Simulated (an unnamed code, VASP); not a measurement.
# TlF in two plane-wave programs

Aim: how closely do two programs agree when they are given the same cell, functional and k mesh?

Program: the unnamed code. Level of theory: plane waves, with VASP 6.6.1 beside it; single point at LDA. Results are calculated unless marked as measured.

### 1. Set-up

The structure is tetragonal, space group I4/mmm (No. 139). Conventional cell: a = 3.804 Å, b = 3.804 Å, c = 6.120 Å, α = 90.00°, β = 90.00°, γ = 90.00°. Nearest to Tl lie 4 F at 2.69 Å. Nearest to F lie 4 Tl at 2.69 Å. Farther neighbours and most contacts between anions are not listed.

### 2. VASP: single point, LDA

A single point gives forces, pressure and levels at one fixed geometry, so differences don't come from the geometry; what else differs is listed under the comparison.

Lines of VASP's logs that name or quote its potential files are left out.

INCAR

```
SYSTEM = TlF
PREC = Accurate
ENCUT = 520
EDIFF = 1E-07
NELM = 100
ISMEAR = 0
SIGMA = 0.01
LREAL = .FALSE.
ALGO = Normal
GGA = CA
NBANDS = 16
LORBIT = 11
LWAVE = .FALSE.
LCHARG = .FALSE.
KPAR = 2
```

POSCAR

```
TlF
1.0
   -1.9020000000      1.9020000000      3.0600000000
    1.9020000000     -1.9020000000      3.0600000000
    1.9020000000      1.9020000000     -3.0600000000
Tl F
1 1
Direct
    0.0000000000      0.0000000000      0.0000000000
    0.5000000000      0.5000000000      0.0000000000
```

KPOINTS

```
Automatic mesh
0
Gamma
7 7 7
0 0 0
```

Potentials, in the order of the species: Tl_d and F (PBE family, release 64).

Command:

```console
mpirun -np 2 vasp_std
```

Numbers of over 12 decimals in the logs are rounded to 6 here.

Output:

```text
[banner, memory and clock lines left out]
running    2 mpi-ranks, on    1 nodes
 distrk:  each k-point on    1 cores,    2 groups
 distr:  one band on    1 cores,    1 groups

 POSCAR found type information on POSCAR TlF
 POSCAR found :  2 types and       2 ions
|                                                                             |
|               ----> ADVICE to this user running VASP <----                  |
|                                                                             |
|     You enforced a specific xc type in the INCAR file but a different       |
|     [... a line on the potential file left out ...]
|     I HOPE YOU KNOW WHAT YOU ARE DOING!                                     |
|                                                                             |

 LDA part: xc-table for (Slater(with rela. corr.)+CA(PZ))
 , standard interpolation
 POSCAR, INCAR and KPOINTS ok, starting setup
 FFT: planning ... GRIDC
 FFT: planning ... GRID_SOFT
 FFT: planning ... GRID
 WAVECAR not read
 entering main loop
       N       E                     dE             d eps       ncg     rms          rms(c)
DAV:   1     0.987875274875E+02    0.98788E+02   -0.10984E+04  1328   0.115E+03
DAV:   2    -0.673871976937E+01   -0.10553E+03   -0.10192E+03  1520   0.266E+02
DAV:   3    -0.954690774386E+01   -0.28082E+01   -0.28042E+01  1592   0.417E+01
DAV:   4    -0.955856668415E+01   -0.11659E-01   -0.11659E-01  1656   0.295E+00
DAV:   5    -0.955866534669E+01   -0.98663E-04   -0.98662E-04  1688   0.271E-01    0.545E+00
DAV:   6    -0.850825110522E+01    0.10504E+01   -0.43356E+00  1304   0.189E+01    0.315E+00
DAV:   7    -0.846293222955E+01    0.45319E-01   -0.38031E-01  1400   0.428E+00    0.154E+00
DAV:   8    -0.842893241222E+01    0.34000E-01   -0.78846E-02  1456   0.235E+00    0.265E-01
DAV:   9    -0.842853433216E+01    0.39808E-03   -0.63624E-03  1696   0.484E-01    0.946E-02
DAV:  10    -0.842864691254E+01   -0.11258E-03   -0.88617E-04  1504   0.240E-01    0.408E-02
DAV:  11    -0.842862905417E+01    0.17858E-04   -0.46930E-04  1448   0.157E-01    0.249E-02
DAV:  12    -0.842860718179E+01    0.21872E-04   -0.11586E-04  1464   0.714E-02    0.607E-03
DAV:  13    -0.842860638147E+01    0.80033E-06   -0.10233E-05  1584   0.216E-02    0.122E-03
DAV:  14    -0.842860642769E+01   -0.46221E-07   -0.51966E-07  1592   0.458E-03
   1 F= -.84286064E+01 E0= -.84286064E+01  d E =-.248849E-98
```

Hardware: 2 MPI ranks of AMD EPYC 7R43 (Zen 3), shared host.

OUTCAR, selected parts (step 2):

```text
ion  position               nearest neighbor table
   1  0.000  0.000  0.000-   2 2.69   2 2.69   2 2.69   2 2.69
   2  0.500  0.500  0.000-   1 2.69   1 2.69   1 2.69   1 2.69

  LATTYP: Found a body centered tetragonal cell.
 ALAT       =     3.8040000000
 C/A-ratio  =     1.6088328076

 Subroutine GETGRP returns: Found 16 space group operations
 (whereof 16 operations were pure point group operations)

The static configuration has the point symmetry D_4h.

 Found     40 irreducible k-points:

   k-points           NKPTS =     40   k-points in BZ     NKDIM =     40   number of bands    NBANDS=     16

   dimension x,y,z NGX =    30 NGY =   30 NGZ =   30
   dimension x,y,z NGXF=    60 NGYF=   60 NGZF=   60

   ENCUT  =  520.0 eV  38.22 Ry    6.18 a.u.   7.58  7.58  7.58*2*pi/ulx,y,z

   NELECT =      20.0000    total number of electrons

 k-points in reciprocal lattice and weights: Automatic mesh
   0.00000000  0.00000000  0.00000000       0.003
   0.14285714  0.00000000  0.00000000       0.023
   0.28571429  0.00000000 -0.00000000       0.023
   0.42857143  0.00000000 -0.00000000       0.023
   0.14285714  0.14285714 -0.00000000       0.023
   0.28571429  0.14285714 -0.00000000       0.047
   0.42857143  0.14285714 -0.00000000       0.047
  -0.42857143  0.14285714  0.00000000       0.047
  -0.28571429  0.14285714  0.00000000       0.047
[...]
-0.42857143  0.42857143  0.42857143       0.012
  -0.42857143 -0.42857143  0.42857143       0.006

 average (electrostatic) potential at core
       1 -85.4648       2 -75.2349

 E-fermi :   1.8890

 k-point     1 :       0.0000    0.0000    0.0000
  band No.  band energies     occupation
    ...
      6      -7.3420      2.00000
      7      -3.0996      2.00000
      8      -0.8732      2.00000
      9      -0.8732      2.00000
     10      -0.5901      2.00000
     11      10.3613      0.00000
     12      11.9643      0.00000
     13      11.9643      0.00000
     14      13.9038      0.00000
     15      14.5396      0.00000
    ...

 k-point     2 :       0.1429    0.0000    0.0000
  band No.  band energies     occupation
    ...
      6      -7.3739      2.00000
      7      -3.2106      2.00000
      8      -0.7903      2.00000
      9      -0.6547      2.00000
     10      -0.4134      2.00000
     11       8.9306      0.00000
     12      10.4815      0.00000
     13      11.4176      0.00000
     14      13.0850      0.00000
     15      15.3534      0.00000
    ...

 k-point     3 :       0.2857    0.0000   -0.0000
  band No.  band energies     occupation
    ...
      6      -7.4147      2.00000
      7      -3.3333      2.00000
      8      -0.6008      2.00000
      9      -0.5805      2.00000
     10       0.4482      2.00000
     11       6.2648      0.00000
     12       9.1695      0.00000
     13      10.4876      0.00000
     14      12.6941      0.00000
     15      15.9643      0.00000
    ...

  Total       -0.6241539     -0.6241539     -1.3083761      0.0000000      0.0000000      0.0000000
  in kB      -22.5839467    -22.5839467    -47.3413628      0.0000000      0.0000000      0.0000000
  external PRESSURE =     -30.8364187 kB  Pullay stress =       0.0000000 kB

  energy-cutoff  :      520.00
  volume of cell :       44.28
      direct lattice vectors                 reciprocal lattice vectors
    -1.902000000  1.902000000  3.060000000     0.000000000  0.262881178  0.163398693
     1.902000000 -1.902000000  3.060000000     0.262881178  0.000000000  0.163398693
     1.902000000  1.902000000 -3.060000000     0.262881178  0.262881178  0.000000000

 POSITION                                       TOTAL-FORCE (eV/Angst)
 -----------------------------------------------------------------------------------
      0.00000      0.00000      0.00000        -0.000000     -0.000000     -0.000000
      0.00000      0.00000      3.06000         0.000000      0.000000      0.000000
 -----------------------------------------------------------------------------------
    total drift:                                0.000000     -0.000000      0.000000

  FREE ENERGIE OF THE ION-ELECTRON SYSTEM (eV)
  ---------------------------------------------------
  free  energy   TOTEN  =        -8.4286064277 eV

  energy  without entropy=       -8.4286064277  energy(sigma->0) =       -8.42860643

 total charge
# of ion       s       p       d       tot
------------------------------------------
    1        1.291   0.122   9.676  11.089
    2        1.735   4.264   0.000   5.999
--------------------------------------------------
tot          3.026   4.386   9.676  17.088

[... 3 further parts left out ...]
```

The run ends at a pressure of -3.08 GPa.

### 3. The unnamed code: single point, LDA

The unnamed code runs on its default PAW (the set named soft_2) files.

The same cell, functional (in two slightly different forms), mesh and smearing now go to the unnamed code, which takes its cutoff from its data sets.

input.yaml

```yaml
crystal:
  lattice:
    - [-1.902, 1.902, 3.06]
    - [1.902, -1.902, 3.06]
    - [1.902, 1.902, -3.06]
  atoms:
    - { symbol: Tl, position: [0.0, 0.0, 0.0] }
    - { symbol: F, position: [0.5, 0.5, 0.0] }
hamiltonian:
  xc: lda
  pseudopotentials: { kind: paw }
kpoints:
  mp_grid: { grid: [7, 7, 7] }
scf:
  occupations: { method: gaussian, width: 0.01 }
  n_extra_bands: 4
output:
  forces: true
  stress: true
  eigenvalues: true
  write_density: true
  write_potential: true
  elf: true
  volumetric_format: npy
```

Command:

```console
dft run input.yaml --threads 2 --pin off --max-ram 4608MiB --backend cpu --events-out ev --progress --plain --runs-dir out
```

Output:

```text
scf.n_extra_bands = 4 over 10 filled bands (N_el = 20.0): the run solves 14 bands
Engine: dft, aarch64-unknown-linux-gnu
Pseudopotentials: kind: paw
Pseudopotential: Tl, paw, valence charge 13, recommended cutoff 420 eV (normal), Tl.paw
Pseudopotential: F, paw, valence charge 7, recommended cutoff 420 eV (normal), F.paw
Functional definition: SPW92
  exchange = slater_x
  correlation = pw_c
Crystal: 2 atoms, lattice volume = 44.279 Å³
Basis set: ecut = 420 eV, 863 PW (Γ)
Bands: 14, of which v1, the nominal top of the filled ones, is band 10 counted from 1 (9 counted from 0)
Symmetry: 16 space group operations
Space group: I4/mmm (ITA 139), of the structure as read, at distance tolerance 3.5e-5 Å
k-points: 40 of 343
Non-local potential: Tl, projectors of the file, l = 0: 2, l = 1: 2, l = 2: 2, l = 3: 1
Non-local potential: F, projectors of the file, l = 0: 2, l = 1: 2, l = 2: 1
PAW form: soft (Blöchl's): semilocal exchange-correlation on the pseudo side does not see the compensation charge
PAW frozen core: Tl, regenerated for the run's functional, and the local potential with it (the file was generated under x = pbe(κ = 0.804, μ = 0.219515), c = pbe(β = 0.066725))
PAW frozen core: F, regenerated for the run's functional, and the local potential with it (the file was generated under x = pbe(κ = 0.804, μ = 0.219515), c = pbe(β = 0.066725))
PAW one-centre angular grid: Tl, 590 points (default); XC on 64 Gauss nodes
PAW one-centre angular grid: F, 110 points (default); XC on 64 Gauss nodes
Initial density: superposition of atomic densities (neutral atoms: chi_scale 0, normalization atom), corrected by the library's trained network
Initial wavefunctions: pseudopotential atomic-orbital guess
Functional: x = slater, c = lda
SCF iter   1: F=—  HF=-11940.646129 eV  |F-HF|=—  |Δ(HF+E_count)|=         —  Δρ=1.67e-2  dr2=1.01e-1  ethr=1.77e-3  ⟨swp⟩=6.0  Hψ=2989  notcnv=0
preconditioner: auto → none  [insulator: Δε(μ)=2.213 eV  Ē_g=14.870 eV  σ=0.010 eV  W_gap=1.00  n_scr=14 (ndim 8)  ℏωp=25.0 eV  f_vac=0.045  D(μ)=0.00/eV (n_scr^D=0)  ε∞_Penn≈3.8]
SCF iter   2: F=—  HF=-11940.637488 eV  |F-HF|=—  |Δ(HF+E_count)|=   8.64e-3  Δρ=1.56e-2  dr2=7.11e-2  ethr=5.05e-4  ⟨swp⟩=2.0  Hψ=1432  notcnv=0
SCF iter   3: F=—  HF=-11940.619486 eV  |F-HF|=—  |Δ(HF+E_count)|=   1.80e-2  Δρ=1.26e-3  dr2=4.26e-4  ethr=3.55e-4  ⟨swp⟩=2.0  Hψ=1073  notcnv=0
SCF iter   4: F=—  HF=-11940.619316 eV  |F-HF|=—  |Δ(HF+E_count)|=   1.70e-4  Δρ=4.30e-4  dr2=2.83e-5  ethr=2.13e-6  ⟨swp⟩=2.3  Hψ=1186  notcnv=0
SCF iter   5: F=—  HF=-11940.619309 eV  |F-HF|=—  |Δ(HF+E_count)|=   7.25e-6  Δρ=2.05e-5  dr2=3.51e-7  ethr=1.42e-7  ⟨swp⟩=2.3  Hψ=969  notcnv=0
SCF iter   6: F=-11940.619308 eV  HF=-11940.619308 eV  |F-HF|=5.25e-9  |Δ(HF+E_count)|=   1.21e-7  Δρ=9.36e-6  dr2=1.82e-8  ethr=5.00e-10  ⟨swp⟩=8.5  Hψ=3610  notcnv=0
SCF 1 converged in 6 iterations: F = -11940.619308 eV  dr2 = 1.82e-8
  greatest PAW one-centre occupation: 0.969 electrons in one spin orbital (limit 2), on the Tl atom at site 0 (counted from 0), in its partial waves of l = 2
SCF converged after 6 iterations
Free energy (F): -11940.619308 eV
Harris-Foulkes:  -11940.619308 eV  (|F-HF|=5.25e-9)
Internal energy: -11940.619308 eV  (E = F + TS)
E sigma→0 (E₀):  -11940.619308 eV
Fermi energy:    5.969724 eV
--- Per-component energies (eV) ---
  E_band       = -59.468221
  E_kinetic    = 535.320362
  E_local      = -1560.926359  (includes V_loc(G=0)·N_el)
  E_nonlocal   = 397.833999
  E_hartree    = 574.945329
  E_xc         = -306.599390
  E_vxc        = -243.378479  (∫ρ·V_xc dr)
  E_paw        = -10053.162407  (= ΣΔE_a)
  E_vpaw       = -338.211286  (= ΣTr[D̂ρ^β])
  E_aug_tail   = 0.002035  (compensation charges beyond the density's cutoff)
  E_ewald      = -1528.004568
  E_core_change = -0.028309  (= ΣΔE_core)
  E_smearing   = -0.000000  (= −TS)
  E_closure    = 0.000000  (closes the sum)
  Σ components = -11940.619308   (vs F -11940.619308, Δ=0.00e0)
--- Forces (eV/Å), atoms counted from 1 ---
  atom   1  Tl    -0.00000000    -0.00000000     0.00000000
  atom   2  F      0.00000000     0.00000000     0.00000000
  max |Σ_I F_I| component: 1.18e-30 eV/Å
--- Stress (GPa, compression-positive) ---
       -2.172934       0.000000       0.000000
        0.000000      -2.172934       0.000000
        0.000000       0.000000      -4.549672
  P = ⅓ Tr σ = -2.9652 GPa (-29.652 kbar)
--- Band table (eV; the first three rows and the last of 40) ---
  k-point 0: bands = [... 6 lower, -0.0807, 2.1651, 2.1651, 2.4471, 13.3882, 14.9836, 14.9836, 16.9495]
  k-point 1: bands = [... 6 lower, -0.2238, 2.0975, 2.4264, 2.9274, 12.5803, 12.5927, 13.6614, 15.3118]
  k-point 2: bands = [... 6 lower, -0.0098, 1.8970, 2.3294, 3.7183, 9.8179, 11.5923, 12.3585, 14.0022]
  k-point 39: bands = [... 6 lower, 1.0601, 1.4364, 2.0619, 2.9688, 8.0425, 11.0578, 12.5455, 15.4191]
```

The job ended after 2.1 s (2 threads of Arm Neoverse N1, shared host; peak memory 0.28 GiB; 3.5 s of CPU time).

Reading the cycles: dr2 is the Hartree energy of the density residual (eV), the measure of convergence; HF is the Harris–Foulkes estimate of the energy, which meets the free energy F at convergence.

The run ends at a pressure of -2.97 GPa.

### 4. Differences

Known differences besides the potentials themselves: the two LDA forms differ slightly; the cutoff is 420 eV in the unnamed code and 520 eV in VASP; the unnamed code makes its cores anew for this functional, VASP keeps those of its PBE data sets; VASP's log shows a relativistic correction to its local exchange, the unnamed code's none. Total energies have different zeros and are not compared.

Both answers:

```csv
quantity,unnamed code,VASP,difference
pressure (GPa),-2.97,-3.08,+0.12
pressure without the unnamed code's Pulay correction (GPa),-3.38,-3.08,-0.30
gap on the k mesh (eV),2.433,2.403,+0.030
```

A gap on the mesh is an upper bound, since the band edges may lie between its points; neither run holds spin-orbit coupling, which can move the band edges of a compound of Tl. The unnamed code's pressure holds a Pulay correction of 0.42 GPa; VASP's holds none.

### 5. Further runs

Further runs change the set-up of one program: the unnamed code's method, potentials or start, or VASP's data sets, cutoff or form of LDA. The table gives the unnamed code less VASP for each quantity, since a change that brings one quantity closer may part another.

```csv
run,pressure (GPa),gap on the k mesh (eV)
as above,0.12,0.030
The unnamed code's all-electron LAPW method,0.11,0.025
```

The further unnamed-code run took 14 s on 2 threads of Arm Neoverse N1, shared host.

### 6. What came out

- difference in gap on the k mesh (single point, LDA): 0.030 eV

The difference in gap on the k mesh is 0.030 eV (single point, LDA), within the 0.08 eV picked in this series as the mark of a large difference. For single point, LDA, no further run moves any of the tabulated differences by more than a quarter of its size. How closely two codes agree says nothing of how well the functional describes the real material.

[Lines on the potential files, build, host, timing and source positions are cut from VASP's logs without a mark.]

[Logs are printed without paths, hosts, clocks, repeated set-up lines and the standing remarks that a program may print on its own settings, such as how far it seeks lower states.]

[Hosts, paths, dates, database ids (printed as entryN), source tags and the programs' standing remarks are cut or masked in the printed files.]
